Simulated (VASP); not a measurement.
# SrSnP (P4/nmm) in VASP: further runs

The runs below take SrSnP through single point, with r2SCAN.

Everything below comes from runs of VASP 6.6.1. Logs are shortened: lines on timing, memory, paths and dates and some standing lists are left out, and cuts for length are marked.

**1. The cell of the first run**

The structure is tetragonal, space group P4/nmm (No. 129). The conventional cell has a = 4.378 Å, b = 4.378 Å, c = 8.982 Å, α = 90.00°, β = 90.00°, γ = 90.00°. Within 4.0 Å of Sr (site symmetry 4mm) lie 5 P at 3.06 to 3.10 Å and 5 Sn at 3.46 to 4.00 Å. Within 3.3 Å of Sn (site symmetry 4mm) lie 1 P at 2.46 Å and 4 Sn at 3.23 Å. Within 3.2 Å of P (site symmetry 4mm) lie 1 Sn at 2.46 Å and 5 Sr at 3.06 to 3.10 Å.

**2. Single point, r2SCAN**

POSCAR reads:

```
SrSnP
1.0
    4.3782336537      0.0000000000      0.0000000000
    0.0000000000      4.3782336537      0.0000000000
    0.0000000000      0.0000000000      8.9822638635
Sr Sn P
2 2 2
Direct
    0.0000000000      0.5000000000      0.6668679851
    0.5000000000      0.0000000000      0.3331320149
    0.5000000000      0.0000000000      0.9480080252
    0.0000000000      0.5000000000      0.0519919748
    0.0000000000      0.5000000000      0.3256738289
    0.5000000000      0.0000000000      0.6743261711
```

INCAR.step1 reads:

```
SYSTEM = SrSnP
PREC     = Accurate       ! precision mode
ENCUT    = 520            ! plane-wave cutoff, eV
ISMEAR   = 0              ! smearing method
SIGMA    = 0.1            ! smearing width, eV
LREAL    = .False.        ! projectors in reciprocal space
LASPH    = .True.         ! aspherical terms in the spheres
NELM     = 60             ! most SCF steps
NBANDS   = 38             ! bands
GGA      = PE             ! functional
ALGO     = Normal         ! electronic algorithm
EDIFF    = 1E-4           ! SCF threshold, eV
LWAVE    = .True.         ! write WAVECAR
LCHARG   = .False.        ! write CHGCAR
```

INCAR.step2 reads:

```
SYSTEM = SrSnP
PREC     = Accurate       ! precision mode
ENCUT    = 520            ! plane-wave cutoff, eV
EDIFF    = 1E-6           ! SCF threshold, eV
ISMEAR   = 0              ! smearing method
SIGMA    = 0.1            ! smearing width, eV
LREAL    = .False.        ! projectors in reciprocal space
LASPH    = .True.         ! aspherical terms in the spheres
NELM     = 60             ! most SCF steps
ALGO     = Normal         ! electronic algorithm
ISIF     = 2              ! what is computed and relaxed
LWAVE    = .False.        ! write WAVECAR
LCHARG   = .False.        ! write CHGCAR
METAGGA  = R2SCAN         ! meta-GGA
LMIXTAU  = .True.       
NBANDS   = 38             ! bands
ISTART   = 1
```

KPOINTS reads:

```
regular mesh
0
Gamma
  8 8 4
  0 0 0
```

Potentials or basis: VASP PAW PBE potentials, release 64 (Sr_sv, Sn_d, P).

Run with:

```sh
$ cat potpaw_PBE.64/Sr_sv/POTCAR potpaw_PBE.64/Sn_d/POTCAR potpaw_PBE.64/P/POTCAR > POTCAR
$ cp INCAR.step1 INCAR
$ mpirun -np 1 vasp_std > vasp.out
$ cp INCAR.step2 INCAR
$ mpirun -np 1 vasp_std > vasp.out
```

OUTCAR:

```text
SYSTEM = SrSnP
   PREC = Accurate
   ENCUT = 520
   EDIFF = 1E-6
   ISMEAR = 0
   LREAL = .False.
   LASPH = .True.
   NELM = 60
   ISIF = 2
   METAGGA = R2SCAN
   ISTART = 1

 ion  position               nearest neighbor table
   1  0.000  0.500  0.667-   5 3.06   6 3.10   6 3.10   6 3.10   6 3.10   4 3.46   3 4.00   3 4.00
                             3 4.00   3 4.00   2 4.31   2 4.31   2 4.31   2 4.31
   2  0.500  0.000  0.333-   6 3.06   5 3.10   5 3.10   5 3.10   5 3.10   3 3.46   4 4.00   4 4.00
                             4 4.00   4 4.00   1 4.31   1 4.31   1 4.31   1 4.31
   3  0.500  0.000  0.948-   6 2.46   4 3.23   4 3.23   4 3.23   4 3.23   2 3.46   1 4.00   1 4.00
                             1 4.00   1 4.00
   4  0.000  0.500  0.052-   5 2.46   3 3.23   3 3.23   3 3.23   3 3.23   1 3.46   2 4.00   2 4.00
                             2 4.00   2 4.00
   5  0.000  0.500  0.326-   4 2.46   1 3.06   2 3.10   2 3.10   2 3.10   2 3.10
   6  0.500  0.000  0.674-   3 2.46   2 3.06   1 3.10   1 3.10   1 3.10   1 3.10

  LATTYP: Found a simple tetragonal cell.
 ALAT       =     4.3782336537
 C/A-ratio  =     2.0515725231

  Lattice vectors:

 A1 = (   4.3782336537,   0.0000000000,   0.0000000000)
 A2 = (   0.0000000000,   4.3782336537,   0.0000000000)
 A3 = (   0.0000000000,   0.0000000000,   8.9822638635)

Analysis of symmetry for initial positions (statically):
=====================================================================
 Subroutine PRICEL returns:
 Original cell was already a primitive cell.

 Routine SETGRP: Setting up the symmetry group for a
 simple tetragonal supercell.

 Subroutine GETGRP returns: Found 16 space group operations
 (whereof  8 operations were pure point group operations)
 out of a pool of 16 trial point group operations.

The static configuration has the point symmetry D_2d.
 The point group associated with its full space group is D_4h.

Analysis of symmetry for dynamics (positions and initial velocities):
=====================================================================
 Subroutine PRICEL returns:
 Original cell was already a primitive cell.

 Routine SETGRP: Setting up the symmetry group for a
 simple tetragonal supercell.

 Subroutine GETGRP returns: Found 16 space group operations
 (whereof  8 operations were pure point group operations)
 out of a pool of 16 trial point group operations.

The dynamic configuration has the point symmetry D_2d.
 The point group associated with its full space group is D_4h.

 Subroutine INISYM returns: Found 16 space group operations
 (whereof  8 operations are pure point group operations),
 and found     1 'primitive' translations

----------------------------------------------------------------------------------------

                                     Primitive cell

  volume of cell :     172.1804

  direct lattice vectors                    reciprocal lattice vectors
     4.378233654  0.000000000  0.000000000     0.228402611  0.000000000  0.000000000
     0.000000000  4.378233654  0.000000000     0.000000000  0.228402611  0.000000000
     0.000000000  0.000000000  8.982263864     0.000000000  0.000000000  0.111330508

  length of vectors
     4.378233654  4.378233654  8.982263864     0.228402611  0.228402611  0.111330508

  position of ions in fractional coordinates (direct lattice)
     0.000000000  0.500000000  0.666867985
     0.500000000  0.000000000  0.333132015
     0.500000000  0.000000000  0.948008025
     0.000000000  0.500000000  0.051991975
     0.000000000  0.500000000  0.325673829
     0.500000000  0.000000000  0.674326171

  ion indices of the primitive-cell ions
   primitive index   ion index
                 1           1
                 2           2
                 3           3
                 4           4
                 5           5
                 6           6

----------------------------------------------------------------------------------------

 KPOINTS: regular mesh

Automatic generation of k-mesh.
 Grid dimensions read from file:
 generate k-points for:    8    8    4

 Generating k-lattice:

  Cartesian coordinates                     Fractional coordinates (reciprocal lattice)
     0.028550326  0.000000000  0.000000000     0.125000000  0.000000000  0.000000000
     0.000000000  0.028550326  0.000000000     0.000000000  0.125000000  0.000000000
     0.000000000  0.000000000  0.027832627     0.000000000  0.000000000  0.250000000

  Length of vectors
     0.028550326  0.028550326  0.027832627

  Shift w.r.t. Gamma in fractional coordinates (k-lattice)
     0.000000000  0.000000000  0.000000000

 Subroutine IBZKPT returns following result:
 ===========================================

 Found     45 irreducible k-points:

 Following reciprocal coordinates:
            Coordinates               Weight
  0.000000  0.000000  0.000000      1.000000
  0.125000  0.000000  0.000000      4.000000
  0.250000  0.000000  0.000000      4.000000
  0.375000  0.000000  0.000000      4.000000
  0.500000  0.000000  0.000000      2.000000
  0.125000  0.125000  0.000000      4.000000
[... 16 lines left out ...]
  0.375000  0.125000  0.250000     16.000000
  0.500000  0.125000  0.250000      8.000000
 [... further k-points ...]
   k-points           NKPTS =     45   k-points in BZ     NKDIM =     45   number of bands    NBANDS=     38
   number of dos      NEDOS =    301   number of ions     NIONS =      6
   total plane-waves  NPLWV =  90720
   dimension x,y,z NGX =    36 NGY =   36 NGZ =   70
   dimension x,y,z NGXF=    72 NGYF=   72 NGZF=  140
   ions per type =               2   2   2
   NGX,Y,Z   is equivalent  to a cutoff of  13.67, 13.67, 12.96 a.u.
   NGXF,Y,Z  is equivalent  to a cutoff of  27.34, 27.34, 25.91 a.u.
 SYSTEM =  SrSnP
   PREC   = accura    normal or accurate (medium, high low for compatibility)
   ISTART =      1    job   : 0-new  1-cont  2-samecut
   ICHARG =      0    charge: 1-file 2-atom 10-const
   ISPIN  =      1    spin polarized calculation?
   LNONCOLLINEAR =      F non collinear calculations
   LSORBIT =      F    spin-orbit coupling
   LASPH  =      T    aspherical Exc in radial PAW
   ENCUT  =  520.0 eV  38.22 Ry    6.18 a.u.   8.14  8.14 16.70*2*pi/ulx,y,z
   NELM   =     60;   NELMIN=  2; NELMDL=  0     # of ELM steps
   EDIFF  = 0.1E-05   stopping-criterion for ELM
   LREAL  =      F    real-space projection
   EDIFFG = 0.1E-04   stopping-criterion for IOM
   NSW    =      0    number of steps for IOM
   IBRION =     -1    ionic relax: 0-MD 1-quasi-New 2-CG
   NFREE  =      0    steps in history (QN), initial steepest desc. (CG)
   ISIF   =      2    stress and relaxation
   ISYM   =      2    0-nonsym 1-usesym 2-fastsym
   POTIM  = 0.5000    time-step for ionic-motion
   TEBEG  =    0.0;   TEEND  =   0.0 temperature during run
   PSTRESS=    0.0 pullay stress
   NELECT =      58.0000    total number of electrons
   NUPDOWN=      -1.0000    fix difference up-down
   EMIN   =  10.00;   EMAX   =-10.00  energy-range for DOS
   EFERMI =   0.00;   METHOD = LEGACY
   ISMEAR =     0;   SIGMA  =   0.10  broadening in eV -4-tet -1-fermi 0-gaus
   EFERMI_NEDOS =   21; number of points for ismear=-14 and -15
   IALGO  =     38    algorithm
   IMIX   =      4    mixing-type and parameters
     AMIX     =   0.40;   BMIX     =  1.00
     AMIX_MAG =   1.60;   BMIX_MAG =  1.00
  volume/ion in A,a.u.               =      28.70       193.66
  Fermi-wavevector in a.u.,A,eV,Ry     =   1.139085  2.152559 17.653769  1.297515
  Thomas-Fermi vector in A             =   2.275789
   LORBIT       =      0    0 simple, 1 ext, 2 COOP (PROOUT), +10 PAW based schemes
   METAGGA = R2SCAN    functional components
   LHFCALC =     F    Hartree Fock is set to
   AEXX    =    0.0000 exact exchange contribution
   IVDW    =     0    specifies the selected vdW correction
   LEPSILON=     F    determine dielectric tensor
   LRPA    =     F    only Hartree local field effects (RPA)
 non-spin polarized calculation
 Gauss-broadening in eV      SIGMA  =   0.10
  energy-cutoff  :      520.00
  volume of cell :      172.18
 maximum number of plane-waves:      4672
 NGX is ok and might be reduce to    36
   NGX = 17   NGY = 17   NGZ = 33

 number of electron      57.9999996 magnetization

 Free energy of the ion-electron system (eV)
  ---------------------------------------------------
  ext. energy  EPLUGINS =         0.00000000
  ---------------------------------------------------
  free energy    TOTEN  =      -102.87445341 eV

  energy without entropy =     -102.86720827  energy(sigma->0) =     -102.87083084

 E-fermi :   4.5048     XC(G=0):  -9.7607

 val. band max:        4.4897236758   @ k =   0.1250   0.0000   0.0000
 cond. band min:       4.5158247540   @ k =   0.0000   0.0000   0.0000
 fundamental gap:      0.0261010781
 Fermi energy:         4.5048064100

 k-point     1 :       0.0000    0.0000    0.0000
  band No.  band energies     occupation
      1     -31.8524      2.00000
      2     -31.8425      2.00000
      3     -17.8004      2.00000
      4     -17.7256      2.00000
      5     -17.6712      2.00000
      6     -17.6346      2.00000
[... 30 lines left out ...]
     37       8.9891      0.00000
     38       8.9913      0.00000

 k-point     2 :       0.1250    0.0000    0.0000
  band No.  band energies     occupation
      1     -31.8514      2.00000
      2     -31.8423      2.00000
      3     -17.7943      2.00000
      4     -17.7196      2.00000
      5     -17.6739      2.00000
      6     -17.6422      2.00000
[... 30 lines left out ...]
     37       9.0469      0.00000
     38       9.0580      0.00000

 k-point     3 :       0.2500    0.0000    0.0000
  band No.  band energies     occupation
      1     -31.8489      2.00000
      2     -31.8419      2.00000
      3     -17.7762      2.00000
      4     -17.7034      2.00000
      5     -17.6794      2.00000
      6     -17.6558      2.00000
[... 30 lines left out ...]
     37       9.3019      0.00000
     38       9.3287      0.00000

 k-point     4 :       0.3750    0.0000    0.0000
  band No.  band energies     occupation
      1     -31.8458      2.00000
      2     -31.8420      2.00000
      3     -17.7472      2.00000
      4     -17.6857      2.00000
      5     -17.6834      2.00000
      6     -17.6687      2.00000
[... 30 lines left out ...]
     37       9.5040      0.00000
     38       9.6602      0.00000
[... 703 lines left out ...]
      4     -17.6983      2.00000
      5     -17.6779      2.00000
      6     -17.6686      2.00000
[... 30 lines left out ...]
     37       9.3323      0.00000
     38       9.3893      0.00000

 k-point    23 :       0.3750    0.1250    0.2500
  band No.  band energies     occupation
      1     -31.8450      2.00000
      2     -31.8416      2.00000
      3     -17.7433      2.00000
      4     -17.6903      2.00000
      5     -17.6792      2.00000
      6     -17.6740      2.00000
[... 30 lines left out ...]
     37       9.3033      0.00000
     38       9.4796      0.00000

 k-point    24 :       0.5000    0.1250    0.2500
  band No.  band energies     occupation
      1     -31.8427      2.00000
      2     -31.8427      2.00000
      3     -17.7126      2.00000
      4     -17.7126      2.00000
      5     -17.6741      2.00000
      6     -17.6741      2.00000
[... 30 lines left out ...]
     37       9.7802      0.00000
     38       9.7802      0.00000

 [... further k-points ...]

------------------------ aborting loop because EDIFF is reached ----------------------------------------

  FORCE on cell =-STRESS in cart. coord.  units (eV):
  Direction    XX          YY          ZZ          XY          YZ          ZX
  --------------------------------------------------------------------------------------
  -------------------------------------------------------------------------------------
  Total        0.0510633      0.0510633     -0.0454824      0.0000000      0.0000000      0.0000000
  in kB        0.4751558      0.4751558     -0.4232241      0.0000000      0.0000000      0.0000000
  external PRESSURE =       0.1756958 kB  Pullay stress =       0.0000000 kB

 VOLUME and BASIS-vectors are now :
 -----------------------------------------------------------------------------
  energy-cutoff  :      520.00
  volume of cell :      172.18
      direct lattice vectors                 reciprocal lattice vectors
     4.378233654  0.000000000  0.000000000     0.228402611  0.000000000  0.000000000
     0.000000000  4.378233654  0.000000000     0.000000000  0.228402611  0.000000000
     0.000000000  0.000000000  8.982263864     0.000000000  0.000000000  0.111330508

 POSITION                                       TOTAL-FORCE (eV/Angst)
 -----------------------------------------------------------------------------------
      0.00000      2.18912      5.98998         0.000000      0.000000     -0.002148
      2.18912      0.00000      2.99228         0.000000      0.000000      0.002148
      2.18912      0.00000      8.51526        -0.000000      0.000000     -0.020521
      0.00000      2.18912      0.46701         0.000000      0.000000      0.020521
      0.00000      2.18912      2.92529         0.000000      0.000000     -0.022614
      2.18912      0.00000      6.05698         0.000000      0.000000      0.022614
 -----------------------------------------------------------------------------------
    total drift:                                0.000000      0.000000     -0.000000

  FREE ENERGIE OF THE ION-ELECTRON SYSTEM (eV)
  ---------------------------------------------------
  free  energy   TOTEN  =      -102.8744534102 eV

  energy  without entropy=     -102.8672082744  energy(sigma->0) =     -102.87083084
```

Wall time 27 min (1 thread of Oxide Virtual Turin-like, shared host); peak memory 0.47 GiB.

What came out:

```yaml
Free_energy: -102.8745 eV
Pressure: 0.0 GPa
Largest_force: 0.023 eV/Å
Band_gap_on_the_k_mesh: zero (bands 29 and 30 overlap by 3.05 eV)
```

Forces on the atoms (eV/Å):
```
Sr   0.000  0.000 -0.002
Sr   0.000  0.000  0.002
Sn   0.000  0.000 -0.021
Sn   0.000  0.000  0.021
P    0.000  0.000 -0.023
P    0.000  0.000  0.023
```

Caveat: the PAW data sets were made with another functional, which shifts forces and pressure a little; spin-orbit coupling is left out, which moves the levels of the heavy elements.

**3. Single point, r2SCAN**

POSCAR is that of step 2.

INCAR.step1 reads:

```
ALGO = Normal
EDIFF = 1E-4
ENCUT = 520
GGA = PE
ISMEAR = 0
LASPH = T
LCHARG = F
LREAL = F
LWAVE = T
NBANDS = 38
NELM = 80
PREC = Accurate
SIGMA = 0.1
```

INCAR.step2 reads:

```
ALGO = Normal
EDIFF = 1E-6
ENCUT = 520
ISIF = 2
ISMEAR = 0
ISTART = 1
LASPH = T
LCHARG = T
LELF = T
LMIXTAU = T
LREAL = F
LVHAR = T
LWAVE = F
METAGGA = R2SCAN
NBANDS = 38
NELM = 80
PREC = Accurate
SIGMA = 0.1
```

KPOINTS reads:

```
k-points
0
Gamma
  8 8 4
```

Potentials or basis: VASP PAW PBE potentials, release 64 (Sr_sv, Sn_d, P).

Run with:

```sh
$ cat potpaw_PBE.64/Sr_sv/POTCAR potpaw_PBE.64/Sn_d/POTCAR potpaw_PBE.64/P/POTCAR > POTCAR
$ cp INCAR.step1 INCAR
$ mpirun -np 1 vasp_std > vasp.out
$ cp INCAR.step2 INCAR
$ mpirun -np 1 vasp_std > vasp.out
```

It took 23 min on 1 thread of Oxide Virtual Turin-like, shared host; peak memory 0.46 GiB.

The run converged. Its results:

```yaml
Free_energy: -102.8745 eV
Pressure: 0.0 GPa
Largest_force: 0.023 eV/Å
Band_gap_on_the_k_mesh: zero (bands 29 and 30 overlap by 3.05 eV)
```

Forces on the atoms (eV/Å):
```
Sr   0.000  0.000 -0.002
Sr   0.000  0.000  0.002
Sn   0.000  0.000 -0.021
Sn   0.000  0.000  0.021
P    0.000  0.000 -0.023
P    0.000  0.000  0.023
```

Stress tensor (GPa, compression positive):
```
 0.05  0.00  0.00
 0.00  0.05  0.00
 0.00  0.00 -0.04
```

Levels at points of the mesh, in eV from the Fermi level:
```tsv
k point	band 25	band 26	band 27	band 28	band 29	band 30	band 31	band 32	band 33	band 34
(0.00, 0.00, 0.00)	-1.79	-1.55	-0.66	-0.66	0.01	0.01	1.42	2.45	2.94	3.92
(0.50, 0.00, 0.00)	-2.04	-2.04	-1.69	-1.69	1.43	1.43	1.67	1.67	3.10	3.10
(0.50, 0.50, 0.00)	-2.42	-2.42	-1.70	-1.70	-1.49	-1.49	2.84	2.84	3.32	3.32
(0.00, 0.00, 0.50)	-1.79	-1.30	-0.87	-0.87	0.49	0.49	0.97	1.54	2.17	3.15
(0.50, 0.00, 0.50)	-2.61	-2.61	-1.71	-1.71	1.56	1.56	2.24	2.24	2.49	2.49
(0.50, 0.50, 0.50)	-2.09	-2.09	-1.94	-1.94	-0.68	-0.68	1.20	1.20	2.61	2.61
```

Caveat: the PAW data sets were made with another functional, which shifts forces and pressure a little; spin-orbit coupling is left out, which moves the levels of the heavy elements.
